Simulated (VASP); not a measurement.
**How PAW data sets and precision settings change a VASP run on CoPtO2**

A convergence test on CoPtO2: the PAW data sets and precision settings. The atoms are off their equilibrium sites, so that forces can be compared too. The series runs use r2SCAN. The PAW data sets tried: minimal 64: Co Pt O; recommended 54: Co Pt O; semicore 64: Co_sv Pt_pv O; gw 64: Co_sv_GW Pt_sv_GW O_GW; hard 64: Co Pt O_h; soft 64: Co Pt O_s. The precision settings tried: PREC = Low; PREC = Medium; PREC = Normal; PREC = Single; PREC = Accurate; LREAL = Auto; ADDGRID = .TRUE.; LASPH = .FALSE.. The atoms of the start are displaced at random from the sites of a R-3m cell.

Program: VASP 6.6.1. Level of theory: r2SCAN, spin-polarised from a ferromagnetic start (one magnetic atom a cell); plane waves and PAW (Co, Pt, O), in the first sound run; inputs show where later runs differ. Results are calculated unless marked as measured.

### Step 1. Set-up

The structure is triclinic, space group P1 (No. 1). The conventional cell has a = 2.825 Å, b = 2.825 Å, c = 6.159 Å, α = 76.74°, β = 76.74°, γ = 60.00°. Co has 6 O at 1.84 to 1.96 Å nearest. Nearest to Pt lie 2 O at 1.92 to 2.09 Å. O has 3 Co at 1.84 to 1.89 Å and 1 Pt at 2.09 Å nearest. O has 3 Co at 1.91 to 1.96 Å and 1 Pt at 1.92 Å nearest. Farther neighbours and most contacts between anions are not listed.

### Step 2. PAW data sets: minimal 64: Co Pt O

Data sets differ in which electrons are valence and how hard the partial waves are. r2SCAN adds the kinetic-energy density, costs more than a GGA and is run with LASPH.

INCAR

```
SYSTEM = CoPtO2
PREC = Accurate
ENCUT = 520
EDIFF = 1E-06
NELM = 100
ISMEAR = -1
SIGMA = 0.05
LREAL = .FALSE.
ALGO = Normal
METAGGA = R2SCAN
LASPH = .TRUE.
NBANDS = 25
ISPIN = 2
MAGMOM = 2 0 0 0
LMAXMIX = 4
LORBIT = 11
LWAVE = .FALSE.
LCHARG = .FALSE.
KPAR = 4
ISIF = 2
```

POSCAR

```
CoPtO2
1.0
    1.4122699173      2.4461232507      0.0000000000
   -1.4122699173      2.4461232507      0.0000000000
    0.0000000000     -1.6307488338      5.9393891094
Co Pt O
1 1 2
Direct
    0.4968770000      0.4915190000      0.5063360000
   -0.0017890000     -0.0034570000      0.0112360000
    0.8800190000      0.8864410000      0.6593250000
    0.0967780000      0.1155230000      0.3336470000
```

KPOINTS

```
Automatic mesh
0
Gamma
8 8 4
0 0 0
```

PAW data sets: Co, Pt and O (PBE family, release 64).

Command:

```
$ mpirun -np 4 vasp_std
```

The program printed:

```text
[banner, memory and clock lines left out]
running    4 mpi-ranks, on    1 nodes
 distrk:  each k-point on    1 cores,    4 groups
 distr:  one band on    1 cores,    1 groups

 POSCAR found type information on POSCAR CoPtO
 POSCAR found :  3 types and       4 ions
|                                                                             |
|               ----> ADVICE to this user running VASP <----                  |
|                                                                             |
|     You enforced a specific xc type in the INCAR file but a different       |
|     [... a line on the potential file left out ...]
|     I HOPE YOU KNOW WHAT YOU ARE DOING!                                     |
|                                                                             |

 LDA part: xc-table for (None), standard interpolation
|                                                                             |
|           W    W    AA    RRRRR   N    N  II  N    N   GGGG   !!!           |
|           W    W   A  A   R    R  NN   N  II  NN   N  G    G  !!!           |
|           W    W  A    A  R    R  N N  N  II  N N  N  G       !!!           |
|           W WW W  AAAAAA  RRRRR   N  N N  II  N  N N  G  GGG   !            |
|           WW  WW  A    A  R   R   N   NN  II  N   NN  G    G                |
|           W    W  A    A  R    R  N    N  II  N    N   GGGG   !!!           |
|                                                                             |
|     Your reciprocal lattice and k-lattice belong to different lattice       |
|     classes:                                                                |
|                                                                             |
|        The reciprocal lattice is rhombohedral (trigonal),                   |
|        whereas your k-lattice is base-centered monoclinic.                  |
|                                                                             |
|     Results are often still useful ...                                      |
|                                                                             |

 POSCAR, INCAR and KPOINTS ok, starting setup
 FFT: planning ... GRIDC
 FFT: planning ... GRID_SOFT
 FFT: planning ... GRID
 WAVECAR not read
 entering main loop
       N       E                     dE             d eps       ncg     rms          rms(c)
DAV:   1     0.184416048393E+03    0.18442E+03   -0.15353E+04 13376   0.141E+03
DAV:   2    -0.749156892079E+02   -0.25933E+03   -0.23286E+03 13952   0.342E+02
DAV:   3    -0.940424144052E+02   -0.19127E+02   -0.18426E+02 16005   0.103E+02
DAV:   4    -0.943363028891E+02   -0.29389E+00   -0.29329E+00 15374   0.128E+01
DAV:   5    -0.943427717985E+02   -0.64689E-02   -0.64683E-02 17185   0.191E+00    0.339E+01
DAV:   6    -0.925978525931E+02    0.17449E+01   -0.10741E+02 15560   0.126E+02    0.579E+01
DAV:   7    -0.803848062340E+02    0.12213E+02   -0.25470E+01 17647   0.958E+01    0.171E+01
DAV:   8    -0.803790434892E+02    0.57627E-02   -0.52770E+00 19165   0.348E+01    0.102E+01
DAV:   9    -0.805595788600E+02   -0.18054E+00   -0.16997E+00 19305   0.162E+01    0.687E+00
DAV:  10    -0.807343105708E+02   -0.17473E+00   -0.48720E-01 17715   0.127E+01    0.343E+00
DAV:  11    -0.807947063739E+02   -0.60396E-01   -0.10782E-01 19013   0.318E+00    0.171E+00
DAV:  12    -0.808019979972E+02   -0.72916E-02   -0.26812E-02 16163   0.178E+00    0.995E-01
DAV:  13    -0.807973526326E+02    0.46454E-02   -0.74109E-03 18944   0.174E+00    0.648E-01
DAV:  14    -0.807952340062E+02    0.21186E-02   -0.29526E-03 20286   0.100E+00    0.377E-01
DAV:  15    -0.807943643444E+02    0.86966E-03   -0.90252E-04 19541   0.494E-01    0.201E-01
DAV:  16    -0.807941654103E+02    0.19893E-03   -0.35981E-04 19196   0.270E-01    0.128E-01
DAV:  17    -0.807941915577E+02   -0.26147E-04   -0.56028E-05 18782   0.105E-01    0.852E-02
DAV:  18    -0.807941697846E+02    0.21773E-04   -0.18841E-05 19465   0.990E-02    0.543E-02
DAV:  19    -0.807941571693E+02    0.12615E-04   -0.17130E-05 19521   0.801E-02    0.269E-02
DAV:  20    -0.807941557678E+02    0.14014E-05   -0.51783E-06 17468   0.239E-02    0.178E-02
DAV:  21    -0.807941552643E+02    0.50350E-06   -0.24146E-06 12198   0.359E-02
   1 F= -.80794155E+02 E0= -.80789830E+02  d E =-.865086E-02  mag=     0.0000
```

Elapsed: 4.1 min, on 4 MPI ranks of Intel Xeon Platinum 8488C (Sapphire Rapids), shared host; peak memory 1.4 GiB.

The logs omit lines about the potential files and the build; timing stands in the text.

Parts of OUTCAR (step 2):

```text
ion  position               nearest neighbor table
   1  0.497  0.492  0.506-   3 1.84   3 1.87   3 1.89   4 1.91   4 1.92   4 1.96
   2  0.998  0.997  0.011-   4 1.92   3 2.09
   3  0.880  0.886  0.659-   1 1.84   1 1.87   1 1.89   2 2.09
   4  0.097  0.116  0.334-   1 1.91   1 1.92   2 1.92   1 1.96

  LATTYP: Found a trigonal (rhomboedric) cell.
 ALAT       =     6.1591951383
 COS(alpha) =     0.8948480128

 Subroutine GETGRP returns: Found  1 space group operations
 (whereof  1 operations were pure point group operations)

The static configuration has the point symmetry C_1 .

 Found    132 irreducible k-points:

   k-points           NKPTS =    132   k-points in BZ     NKDIM =    132   number of bands    NBANDS=     25

   dimension x,y,z NGX =    24 NGY =   24 NGZ =   48
   dimension x,y,z NGXF=    48 NGYF=   48 NGZF=   96

   ENCUT  =  520.0 eV  38.22 Ry    6.18 a.u.   5.25  5.25 11.45*2*pi/ulx,y,z

   NELECT =      31.0000    total number of electrons

 k-points in reciprocal lattice and weights: Automatic mesh
   0.00000000  0.00000000  0.00000000       0.004
   0.12500000 -0.00000000  0.00000000       0.008
   0.25000000 -0.00000000  0.00000000       0.008
   0.37500000  0.00000000  0.00000000       0.008
   0.50000000 -0.00000000  0.00000000       0.004
  -0.00000000  0.12500000  0.00000000       0.008
   0.12500000  0.12500000  0.00000000       0.008
   0.25000000  0.12500000  0.00000000       0.008
   0.37500000  0.12500000  0.00000000       0.008
[...]
0.37500000  0.50000000  0.50000000       0.008
   0.50000000  0.50000000  0.50000000       0.004

 average (electrostatic) potential at core
       1 -85.5784       2 -71.1195       3 -72.1373       4 -72.1587

 E-fermi :   8.2848

 spin component 1
 k-point     1 :       0.0000    0.0000    0.0000
  band No.  band energies     occupation
    ...
     12       6.0935      1.00000
     13       6.2068      1.00000
     14       6.5623      1.00000
     15       6.8518      1.00000
     16       6.9263      1.00000
     17      10.5710      0.00000
     18      10.6333      0.00000
     19      11.5666      0.00000
     20      14.7172      0.00000
     21      18.1312      0.00000
    ...

 k-point     2 :       0.1250   -0.0000    0.0000
  band No.  band energies     occupation
    ...
     12       6.0767      1.00000
     13       6.2554      1.00000
     14       6.5816      1.00000
     15       6.7310      1.00000
     16       7.1070      1.00000
     17      10.2893      0.00000
     18      10.4451      0.00000
     19      11.8162      0.00000
     20      15.5937      0.00000
     21      18.6136      0.00000
    ...

 k-point     3 :       0.2500   -0.0000    0.0000
  band No.  band energies     occupation
    ...
     12       6.2856      1.00000
     13       6.5164      1.00000
     14       6.6828      1.00000
     15       6.9194      1.00000
     16       7.3811      1.00000
     17       9.8110      0.00000
     18      10.2055      0.00000
     19      12.1483      0.00000
     20      17.3980      0.00000
     21      19.6981      0.00000
    ...

 k-point     4 :       0.3750    0.0000    0.0000
  band No.  band energies     occupation
    ...
     12       6.4293      1.00000
     13       6.9462      1.00000
     14       7.2799      1.00000
     15       7.6854      0.99999
     16       7.9274      0.99921
     17       9.7434      0.00000
     18      10.0882      0.00000
     19      12.0832      0.00000
     20      18.1379      0.00000
     21      18.8653      0.00000
    ...

 k-point     5 :       0.5000   -0.0000    0.0000
  band No.  band energies     occupation
    ...
     10       5.6825      1.00000
     11       6.2440      1.00000
     12       6.6459      1.00000
     13       6.9037      1.00000
     14       7.0424      1.00000
     15       8.5403      0.00601
     16       9.6840      0.00000
     17      10.0535      0.00000
     18      10.1735      0.00000
     19      11.2626      0.00000
    ...

 k-point     6 :      -0.0000    0.1250    0.0000
  band No.  band energies     occupation
    ...
     12       6.0573      1.00000
     13       6.2776      1.00000
     14       6.5818      1.00000
     15       6.7875      1.00000
     16       7.0518      1.00000
     17      10.2497      0.00000
     18      10.4914      0.00000
     19      11.8202      0.00000
     20      15.5891      0.00000
     21      18.6083      0.00000
    ...

  Total        0.2582928      0.0466891      1.4444706      0.0650713     -0.1475763     -0.1521334
  in kB       10.0845143      1.8228802     56.3964107      2.5405765     -5.7618140     -5.9397404
  external PRESSURE =      22.7679351 kB  Pullay stress =       0.0000000 kB

  energy-cutoff  :      520.00
  volume of cell :       41.04
      direct lattice vectors                 reciprocal lattice vectors
     1.412269917  2.446123251  0.000000000     0.354039971  0.204405072  0.056122495
    -1.412269917  2.446123251  0.000000000    -0.354039971  0.204405072  0.056122495
     0.000000000 -1.630748834  5.939389109     0.000000000  0.000000000  0.168367484

 POSITION                                       TOTAL-FORCE (eV/Angst)
 -----------------------------------------------------------------------------------
      0.00757      1.59203      3.00733        -0.731519      0.555872     -1.547529
      0.00236      4.86109      0.06673        -0.183154      0.108811     -2.203537
     -0.00907      3.24579      3.91599         0.388021     -0.453021      1.694868
     -0.02647     -0.02478      1.98166         0.526652     -0.211662      2.056198
 -----------------------------------------------------------------------------------
    total drift:                               -0.001600      0.000797      0.003582

  FREE ENERGIE OF THE ION-ELECTRON SYSTEM (eV)
  ---------------------------------------------------
  free  energy   TOTEN  =       -80.7941552643 eV

  energy  without entropy=      -80.7855044092  energy(sigma->0) =      -80.78982984

 total charge
# of ion       s       p       d       tot
------------------------------------------
    1        0.446   0.694   7.317   8.456
    2        0.657   0.577   7.999   9.233
    3        1.562   3.495   0.000   5.057
    4        1.561   3.505   0.000   5.066
--------------------------------------------------
tot          4.226   8.271  15.316  27.812

 magnetization (x)
# of ion       s       p       d       tot
------------------------------------------
    1       -0.000  -0.000  -0.000  -0.000
    2        0.000   0.000   0.000   0.000
    3       -0.000   0.000   0.000   0.000
    4       -0.000   0.000   0.000   0.000
--------------------------------------------------
tot          0.000   0.000   0.000   0.000

[... 6 further parts left out ...]
```

The moments of the start collapse, so the state is non-magnetic; other starts or orders were not tried. The k-mesh is coarse for a metal. The PAW data sets were made with PBE, which is usual practice but a small mismatch for other functionals. Oxides and halides of Co are often magnetic insulators, and a metal at this level, without U or exact exchange, may be an artefact.

This step gave:

| Quantity | Value |
| --- | --- |
| SCF cycles | 21 |
| electrons | 31 |
| bands | 25 |
| irreducible k-points | 132 |
| symmetry operations | 1 |
| free energy (TOTEN) | -80.7942 eV |
| energy at zero smearing | -80.7898 eV |
| Fermi energy | 8.285 eV |
| pressure | 2.277 GPa |
| metallic | yes |

The spin moment in the PAW sphere vanishes on all atoms.

The series starts at -20.1975 eV an atom and 2.28 GPa, after 21 cycles in 4.1 min.

### Step 3. PAW data sets: recommended 54: Co Pt O

INCAR is that of step 2.

POSCAR is that of step 2.

KPOINTS is that of step 2.

The projector-augmented-wave data sets are Co, Pt and O (PBE family, release 54).

Command:

```
$ mpirun -np 4 vasp_std
```

The program printed:

```text
[banner, memory and clock lines left out]
running    4 mpi-ranks, on    1 nodes
[...]
[... a notice as in an earlier step ...]

 LDA part: xc-table for (None), standard interpolation
 [... a notice as in an earlier step ...]

 POSCAR, INCAR and KPOINTS ok, starting setup
[...]
entering main loop
       N       E                     dE             d eps       ncg     rms          rms(c)
[... 21 cycles as in an earlier step ...]
   1 F= -.80794155E+02 E0= -.80789830E+02  d E =-.865086E-02  mag=     0.0000
```

Run time: 4.5 min. Hardware: 4 MPI ranks; peak memory 1.4 GiB; 17 min of CPU time.

OUTCAR, selected parts (step 3):

```text
[... 7 parts as in an earlier step ...]

[... 1 further part left out ...]
[key lines of the parts left out:]
E-fermi :   8.2848
```

With 31 valence electrons the pressure is 2.28 GPa, +0.00 GPa from the first of the series, after 21 cycles in 4.5 min.

### Step 4. PAW data sets: semicore 64: Co sv Pt pv O

This step: r2SCAN, spin-polarised from a ferromagnetic start (one magnetic atom a cell); plane waves and PAW (Co_sv, Pt_pv, O) (VASP 6.6.1).

Changes to INCAR since step 3:

```diff
@@ -11,3 +11,3 @@
 LASPH = .TRUE.
-NBANDS = 25
+NBANDS = 32
 ISPIN = 2
```

POSCAR is that of step 3.

KPOINTS is that of step 3.

PAW data sets: Co_sv, Pt_pv and O (PBE family, release 64).

Command:

```
$ mpirun -np 4 vasp_std
```

The program printed:

```text
[... set-up lines as in an earlier step ...]
 entering main loop
       N       E                     dE             d eps       ncg     rms          rms(c)
DAV:   1     0.550963518813E+03    0.55096E+03   -0.27971E+04 23408   0.266E+03
DAV:   2    -0.685979986302E+02   -0.61956E+03   -0.59091E+03 23904   0.785E+02
DAV:   3    -0.100835678348E+03   -0.32238E+02   -0.31550E+02 24192   0.165E+02
DAV:   4    -0.101377685080E+03   -0.54201E+00   -0.54084E+00 19304   0.209E+01
[...]
DAV:  20    -0.809595595573E+02   -0.10932E-05   -0.66597E-06 19248   0.207E-02    0.895E-03
DAV:  21    -0.809595579716E+02    0.15856E-05   -0.64092E-06 16440   0.319E-02    0.101E-02
DAV:  22    -0.809595583969E+02   -0.42531E-06   -0.94852E-07 10984   0.136E-02
   1 F= -.80959558E+02 E0= -.80955226E+02  d E =-.866417E-02  mag=    -0.0000
```

The job ended after 6.6 min (4 MPI ranks; peak memory 1.5 GiB; 24 min of CPU time).

OUTCAR, selected parts (step 4):

```text
  Total       -0.3083242     -0.5178753      0.8020752      0.0704309     -0.1438882     -0.1522701
  in kB      -12.0378918    -20.2193863     31.3153910      2.7498299     -5.6178214     -5.9450768
  external PRESSURE =      -0.3139624 kB  Pullay stress =       0.0000000 kB

 POSITION                                       TOTAL-FORCE (eV/Angst)
 -----------------------------------------------------------------------------------
      0.00757      1.59203      3.00733        -0.721212      0.551511     -1.569236
      0.00236      4.86109      0.06673        -0.187721      0.109573     -2.137980
     -0.00907      3.24579      3.91599         0.384559     -0.449536      1.613185
     -0.02647     -0.02478      1.98166         0.524374     -0.211548      2.094031
 -----------------------------------------------------------------------------------
    total drift:                                0.007987      0.002160     -0.026643

  FREE ENERGIE OF THE ION-ELECTRON SYSTEM (eV)
  ---------------------------------------------------
  free  energy   TOTEN  =       -80.9595583969 eV

  energy  without entropy=      -80.9508942303  energy(sigma->0) =      -80.95522631

 magnetization (x)
# of ion       s       p       d       tot
------------------------------------------
    1       -0.000   0.000  -0.000  -0.000
    2       -0.000   0.000   0.000   0.000
    3        0.000   0.000   0.000   0.000
    4        0.000   0.000   0.000   0.000
--------------------------------------------------
tot          0.000   0.000  -0.000  -0.000

[... 1 part as in an earlier step ...]

[... 2 further parts left out ...]
[key lines of the parts left out:]
E-fermi :   9.0383
```

With 45 valence electrons the pressure is -0.03 GPa, -2.31 GPa from the first of the series, after 22 cycles in 6.6 min.

[end of part 1 of 3]

[Lines on the potential files, build, host, timing and source positions are cut from VASP's logs without a mark.]

[Logs are printed without paths, hosts, clocks, repeated set-up lines and the standing remarks that a program may print on its own settings, such as how far it seeks lower states.]

[Hosts, paths, dates, database ids (printed as entryN), source tags and the programs' standing remarks are cut or masked in the printed files.]

[A measured line is paired with the nearest computed mode of its activity, which favours agreement.]

[In band tables of VASP the shares of atoms and orbitals are scaled to a sum of 1 inside the atoms' spheres.]
